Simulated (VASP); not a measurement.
# NiTe2 (P-3m1) in VASP: further runs

Runs on NiTe2. Level: PBEsol. Tasks: single point.

Program: VASP 6.6.1. These are calculated values, not measurements. Logs are shortened: lines on timing, memory, paths and dates and some standing lists are left out, and cuts for length are marked.

**1. The cell of the first run**

The structure is trigonal, space group P-3m1 (No. 164). Conventional cell: a = 3.849 Å, b = 3.849 Å, c = 5.256 Å, α = 90.00°, β = 90.00°, γ = 120.00°. Within 3.4 Å of Ni (site symmetry -3m) lie 6 Te at 2.57 Å. Within 3.4 Å of Te (site symmetry 3m) lie 3 Ni at 2.57 Å.

**2. Single point, PBEsol (volume scaled by 1.03, then relaxed in part)**

The input, INCAR:

```
PREC = Accurate ; ENCUT = 520
EDIFF = 1E-6 ; ISMEAR = 0
SIGMA = 0.1 ; LREAL = False
LASPH = True ; NELM = 60
ALGO = Normal ; ISIF = 2
LWAVE = False ; LCHARG = False
GGA = PS ; NBANDS = 18
```

The input, KPOINTS:

```
Automatic mesh
0
Gamma
  12 12 8
```

The input, POSCAR:

```
NiTe2
1.0
    3.8485298236      0.0000000000      0.0000000000
   -1.9242649118      3.3329245945      0.0000000000
    0.0000000000      0.0000000000      5.2558277484
Ni Te
1 2
Direct
    0.0000000000      0.0000000000      0.0000000000
    0.3333333333      0.6666666667      0.2464105064
    0.6666666667      0.3333333333      0.7535894936
```

Potentials or basis: VASP PAW PBE potentials, release 64 (Ni, Te).

Started as:

```bash
$ cat potpaw_PBE.64/Ni/POTCAR potpaw_PBE.64/Te/POTCAR > POTCAR
$ mpirun -np 1 vasp_std > vasp.out
```

OUTCAR:

```text
PREC = Accurate
   ENCUT = 520
   EDIFF = 1E-6
   ISMEAR = 0
   LREAL = False
   LASPH = True
   NELM = 60
   ISIF = 2
   GGA = PS

 ion  position               nearest neighbor table
   1  0.000  0.000  0.000-   2 2.57   3 2.57   3 2.57   2 2.57   3 2.57   2 2.57
   2  0.333  0.667  0.246-   1 2.57   1 2.57   1 2.57   3 3.41   3 3.41   3 3.41   3 3.47   3 3.47
                             3 3.47
   3  0.667  0.333  0.754-   1 2.57   1 2.57   1 2.57   2 3.41   2 3.41   2 3.41   2 3.47   2 3.47
                             2 3.47

  LATTYP: Found a hexagonal cell.
 ALAT       =     3.8485298236
 C/A-ratio  =     1.3656715653

  Lattice vectors:

 A1 = (   3.8485298236,   0.0000000000,   0.0000000000)
 A2 = (  -1.9242649118,   3.3329245945,   0.0000000000)
 A3 = (   0.0000000000,   0.0000000000,   5.2558277484)

Analysis of symmetry for initial positions (statically):
=====================================================================
 Subroutine PRICEL returns:
 Original cell was already a primitive cell.

 Routine SETGRP: Setting up the symmetry group for a
 hexagonal supercell.

 Subroutine GETGRP returns: Found 12 space group operations
 (whereof 12 operations were pure point group operations)
 out of a pool of 24 trial point group operations.

The static configuration has the point symmetry D_3d.

Analysis of symmetry for dynamics (positions and initial velocities):
=====================================================================
 Subroutine PRICEL returns:
 Original cell was already a primitive cell.

 Routine SETGRP: Setting up the symmetry group for a
 hexagonal supercell.

 Subroutine GETGRP returns: Found 12 space group operations
 (whereof 12 operations were pure point group operations)
 out of a pool of 24 trial point group operations.

The dynamic configuration has the point symmetry D_3d.

 Subroutine INISYM returns: Found 12 space group operations
 (whereof 12 operations are pure point group operations),
 and found     1 'primitive' translations

----------------------------------------------------------------------------------------

                                     Primitive cell

  volume of cell :      67.4158

  direct lattice vectors                    reciprocal lattice vectors
     3.848529824  0.000000000  0.000000000     0.259839483  0.150018396  0.000000000
    -1.924264912  3.332924595  0.000000000     0.000000000  0.300036791  0.000000000
     0.000000000  0.000000000  5.255827748     0.000000000  0.000000000  0.190264987

  length of vectors
     3.848529824  3.848529824  5.255827748     0.300036791  0.300036791  0.190264987

  position of ions in fractional coordinates (direct lattice)
     0.000000000  0.000000000  0.000000000
     0.333333333  0.666666667  0.246410506
     0.666666667  0.333333333  0.753589494

  ion indices of the primitive-cell ions
   primitive index   ion index
                 1           1
                 2           2
                 3           3

----------------------------------------------------------------------------------------

 KPOINTS: Automatic mesh

Automatic generation of k-mesh.
 Grid dimensions read from file:
 generate k-points for:   12   12    8

 Generating k-lattice:

  Cartesian coordinates                     Fractional coordinates (reciprocal lattice)
     0.021653290  0.012501533  0.000000000     0.083333333  0.000000000  0.000000000
     0.000000000  0.025003066  0.000000000     0.000000000  0.083333333  0.000000000
     0.000000000  0.000000000  0.023783123     0.000000000  0.000000000  0.125000000

  Length of vectors
     0.025003066  0.025003066  0.023783123

  Shift w.r.t. Gamma in fractional coordinates (k-lattice)
     0.000000000  0.000000000  0.000000000

 Subroutine IBZKPT returns following result:
 ===========================================

 Found    131 irreducible k-points:

 Following reciprocal coordinates:
            Coordinates               Weight
  0.000000  0.000000  0.000000      1.000000
  0.083333  0.000000  0.000000      6.000000
  0.166667 -0.000000  0.000000      6.000000
  0.250000  0.000000  0.000000      6.000000
  0.333333  0.000000  0.000000      6.000000
  0.416667  0.000000  0.000000      6.000000
[... 16 lines left out ...]
  0.166667 -0.000000  0.125000      6.000000
  0.000000  0.166667  0.125000      6.000000
 [... further k-points ...]
   k-points           NKPTS =    131   k-points in BZ     NKDIM =    131   number of bands    NBANDS=     18
   number of dos      NEDOS =    301   number of ions     NIONS =      3
   total plane-waves  NPLWV =  36000
   dimension x,y,z NGX =    30 NGY =   30 NGZ =   40
   dimension x,y,z NGXF=    60 NGYF=   60 NGZF=   80
   ions per type =               1   2
   NGX,Y,Z   is equivalent  to a cutoff of  12.96, 12.96, 12.65 a.u.
   NGXF,Y,Z  is equivalent  to a cutoff of  25.92, 25.92, 25.30 a.u.
 SYSTEM =  unknown system
   PREC   = accura    normal or accurate (medium, high low for compatibility)
   ISTART =      0    job   : 0-new  1-cont  2-samecut
   ICHARG =      2    charge: 1-file 2-atom 10-const
   ISPIN  =      1    spin polarized calculation?
   LNONCOLLINEAR =      F non collinear calculations
   LSORBIT =      F    spin-orbit coupling
   LASPH  =      T    aspherical Exc in radial PAW
   ENCUT  =  520.0 eV  38.22 Ry    6.18 a.u.   7.16  7.16  9.77*2*pi/ulx,y,z
   NELM   =     60;   NELMIN=  2; NELMDL= -5     # of ELM steps
   EDIFF  = 0.1E-05   stopping-criterion for ELM
   LREAL  =      F    real-space projection
   EDIFFG = 0.1E-04   stopping-criterion for IOM
   NSW    =      0    number of steps for IOM
   IBRION =     -1    ionic relax: 0-MD 1-quasi-New 2-CG
   NFREE  =      0    steps in history (QN), initial steepest desc. (CG)
   ISIF   =      2    stress and relaxation
   ISYM   =      2    0-nonsym 1-usesym 2-fastsym
   POTIM  = 0.5000    time-step for ionic-motion
   TEBEG  =    0.0;   TEEND  =   0.0 temperature during run
   PSTRESS=    0.0 pullay stress
   NELECT =      22.0000    total number of electrons
   NUPDOWN=      -1.0000    fix difference up-down
   EMIN   =  10.00;   EMAX   =-10.00  energy-range for DOS
   EFERMI =   0.00;   METHOD = LEGACY
   ISMEAR =     0;   SIGMA  =   0.10  broadening in eV -4-tet -1-fermi 0-gaus
   EFERMI_NEDOS =   21; number of points for ismear=-14 and -15
   IALGO  =     38    algorithm
   IMIX   =      4    mixing-type and parameters
     AMIX     =   0.40;   BMIX     =  1.00
     AMIX_MAG =   1.60;   BMIX_MAG =  1.00
  volume/ion in A,a.u.               =      22.47       151.65
  Fermi-wavevector in a.u.,A,eV,Ry     =   1.127099  2.129907 17.284177  1.270351
  Thomas-Fermi vector in A             =   2.263783
   LORBIT       =      0    0 simple, 1 ext, 2 COOP (PROOUT), +10 PAW based schemes
   GGA     = PS    functional components
   LHFCALC =     F    Hartree Fock is set to
   AEXX    =    0.0000 exact exchange contribution
   IVDW    =     0    specifies the selected vdW correction
   LEPSILON=     F    determine dielectric tensor
   LRPA    =     F    only Hartree local field effects (RPA)
 non-spin polarized calculation
 Gauss-broadening in eV      SIGMA  =   0.10
  energy-cutoff  :      520.00
  volume of cell :       67.42
 maximum number of plane-waves:      1840
 NGX is ok and might be reduce to    30
   NGX = 15   NGY = 15   NGZ = 19

 number of electron      21.9999991 magnetization

 Free energy of the ion-electron system (eV)
  ---------------------------------------------------
  ext. energy  EPLUGINS =         0.00000000
  ---------------------------------------------------
  free energy    TOTEN  =       -13.98169109 eV

  energy without entropy =      -13.97251459  energy(sigma->0) =      -13.97710284

 E-fermi :   8.1538     XC(G=0): -10.6216

 val. band max:        8.1527547247   @ k =  -0.0833   0.2500   0.2500
 cond. band min:       8.1599084396   @ k =  -0.1667   0.5000   0.2500
 fundamental gap:      0.0071537149
 Fermi energy:         8.1537919898

 k-point     1 :       0.0000    0.0000    0.0000
  band No.  band energies     occupation
      1      -5.7560      2.00000
      2      -2.3129      2.00000
      3       1.9989      2.00000
      4       4.4298      2.00000
      5       4.4298      2.00000
      6       5.9486      2.00000
[... 10 lines left out ...]
     17      14.5103      0.00000
     18      17.6309      0.00000

 k-point     2 :       0.0833    0.0000    0.0000
  band No.  band energies     occupation
      1      -5.6770      2.00000
      2      -2.3021      2.00000
      3       2.0880      2.00000
      4       4.3652      2.00000
      5       4.4478      2.00000
      6       5.8911      2.00000
[... 10 lines left out ...]
     17      14.6354      0.00000
     18      16.8368      0.00000

 k-point     3 :       0.1667   -0.0000    0.0000
  band No.  band energies     occupation
      1      -5.4440      2.00000
      2      -2.2838      2.00000
      3       2.3512      2.00000
      4       4.1598      2.00000
      5       4.5012      2.00000
      6       5.5802      2.00000
[... 10 lines left out ...]
     17      15.3203      0.00000
     18      15.8216      0.00000

 k-point     4 :       0.2500    0.0000    0.0000
  band No.  band energies     occupation
      1      -5.0708      2.00000
      2      -2.3012      2.00000
      3       2.7713      2.00000
      4       3.7353      2.00000
      5       4.5893      2.00000
      6       4.9446      2.00000
[... 375 lines left out ...]
      4       4.4108      2.00000
      5       4.4426      2.00000
      6       5.8704      2.00000
[... 10 lines left out ...]
     17      14.7529      0.00000
     18      16.3321      0.00000

 k-point    23 :       0.1667   -0.0000    0.1250
  band No.  band energies     occupation
      1      -5.3750      2.00000
      2      -2.5009      2.00000
      3       2.6154      2.00000
      4       4.1936      2.00000
      5       4.5582      2.00000
      6       5.6507      2.00000
[... 10 lines left out ...]
     17      14.5487      0.00000
     18      16.2301      0.00000

 k-point    24 :       0.0000    0.1667    0.1250
  band No.  band energies     occupation
      1      -5.3767      2.00000
      2      -2.4913      2.00000
      3       2.5748      2.00000
      4       4.2914      2.00000
      5       4.4753      2.00000
      6       5.4419      2.00000
[... 10 lines left out ...]
     17      15.4390      0.00000
     18      16.0157      0.00000

 [... further k-points ...]
[... 5 lines left out ...]
  --------------------------------------------------------------------------------------
  -------------------------------------------------------------------------------------
  Total       -0.6213688     -0.6213688     -0.6048284      0.0000000      0.0000000      0.0000000
  in kB      -14.7672131    -14.7672131    -14.3741209      0.0000000      0.0000000      0.0000000
  external PRESSURE =     -14.6361823 kB  Pullay stress =       0.0000000 kB

 VOLUME and BASIS-vectors are now :
 -----------------------------------------------------------------------------
  energy-cutoff  :      520.00
  volume of cell :       67.42
      direct lattice vectors                 reciprocal lattice vectors
     3.848529824  0.000000000  0.000000000     0.259839483  0.150018396  0.000000000
    -1.924264912  3.332924595  0.000000000     0.000000000  0.300036791  0.000000000
     0.000000000  0.000000000  5.255827748     0.000000000  0.000000000  0.190264987

 POSITION                                       TOTAL-FORCE (eV/Angst)
 -----------------------------------------------------------------------------------
      0.00000      0.00000      0.00000         0.000000      0.000000      0.000000
     -0.00000      2.22195      1.29509        -0.000000      0.000000      0.025842
      1.92426      1.11097      3.96074        -0.000000     -0.000000     -0.025842
 -----------------------------------------------------------------------------------
    total drift:                                0.000000      0.000000     -0.000000

  FREE ENERGIE OF THE ION-ELECTRON SYSTEM (eV)
  ---------------------------------------------------
  free  energy   TOTEN  =       -13.9816910876 eV

  energy  without entropy=      -13.9725145887  energy(sigma->0) =      -13.97710284
```

Run time: 5.5 min. Hardware: 1 thread of AMD EPYC 7R43 (Zen 3), shared host; peak memory 0.27 GiB.

What came out:

```yaml
Free_energy: -13.9817 eV
Pressure: -1.5 GPa
Largest_force: 0.026 eV/Å
Band_gap_on_the_k_mesh: zero (band 11 reaches 9.24 eV, above the bottom of band 12 at 7.74 eV)
```

Forces on the atoms (eV/Å):
```
Ni   0.000  0.000  0.000
Te   0.000  0.000  0.026
Te   0.000  0.000 -0.026
```

Caveat: the PAW data sets were made with another functional, which shifts forces and pressure a little; spin-orbit coupling is left out, which moves the levels of the heavy elements.

**3. Single point, PBEsol (volume scaled by 1.06, then relaxed in part)**

The input, INCAR:

```
ALGO = Normal
EDIFF = 1E-7
ENCUT = 520
GGA = PS
ISIF = 2
ISMEAR = 0
LASPH = True
LCHARG = False
LREAL = False
LWAVE = False
NBANDS = 18
NELM = 100
PREC = Accurate
SIGMA = 0.1
```

The input, KPOINTS:

```
k-points
0
Gamma
  12 12 8
```

The input, POSCAR:

```
NiTe2
1.0
    3.8647904187      0.0000000000      0.0000000000
   -1.9323952093      3.3470066829      0.0000000000
    0.0000000000      0.0000000000      5.3634913087
Ni Te
1 2
Direct
    0.0000000000      0.0000000000      0.0000000000
    0.3333333333      0.6666666667      0.2412568220
    0.6666666667      0.3333333333      0.7587431780
```

Potentials or basis: VASP PAW PBE potentials, release 64 (Ni, Te).

Started as:

```bash
$ cat potpaw_PBE.64/Ni/POTCAR potpaw_PBE.64/Te/POTCAR > POTCAR
$ mpirun -np 1 vasp_std > vasp.out
```

Run time: 5.2 min. Hardware: 1 thread of AMD EPYC 7R43 (Zen 3), shared host; peak memory 0.27 GiB.

The run converged. Its results:

```
Free energy            : -13.9548 eV
Pressure               : -2.7 GPa
Largest force          : 0.020 eV/Å
Band gap on the k mesh : zero (band 11 reaches 8.89 eV, above the bottom of band 12 at 7.38 eV)
```

Forces on the atoms (eV/Å):
```
Ni   0.000  0.000  0.000
Te   0.000  0.000  0.020
Te   0.000  0.000 -0.020
```

Levels at points of the mesh, in eV from the Fermi level:
| k point | band 8 | band 9 | band 10 | band 11 | band 12 | band 13 | band 14 | band 15 |
| --- | --- | --- | --- | --- | --- | --- | --- | --- |
| (0.00, 0.00, 0.00) | -1.68 | 0.24 | 0.24 | 1.00 | 1.00 | 2.08 | 3.61 | 5.36 |
| (0.50, 0.00, 0.00) | -2.89 | -2.04 | -2.00 | -1.79 | 0.02 | 1.93 | 3.15 | 5.66 |
| (0.00, 0.00, 0.50) | -1.75 | -0.84 | -0.19 | -0.19 | 1.58 | 1.58 | 4.45 | 5.36 |
| (0.50, 0.00, 0.50) | -2.05 | -2.04 | -1.96 | -0.50 | 0.56 | 1.03 | 4.19 | 4.84 |

Caveat: the PAW data sets were made with another functional, which shifts forces and pressure a little; spin-orbit coupling is left out, which moves the levels of the heavy elements.
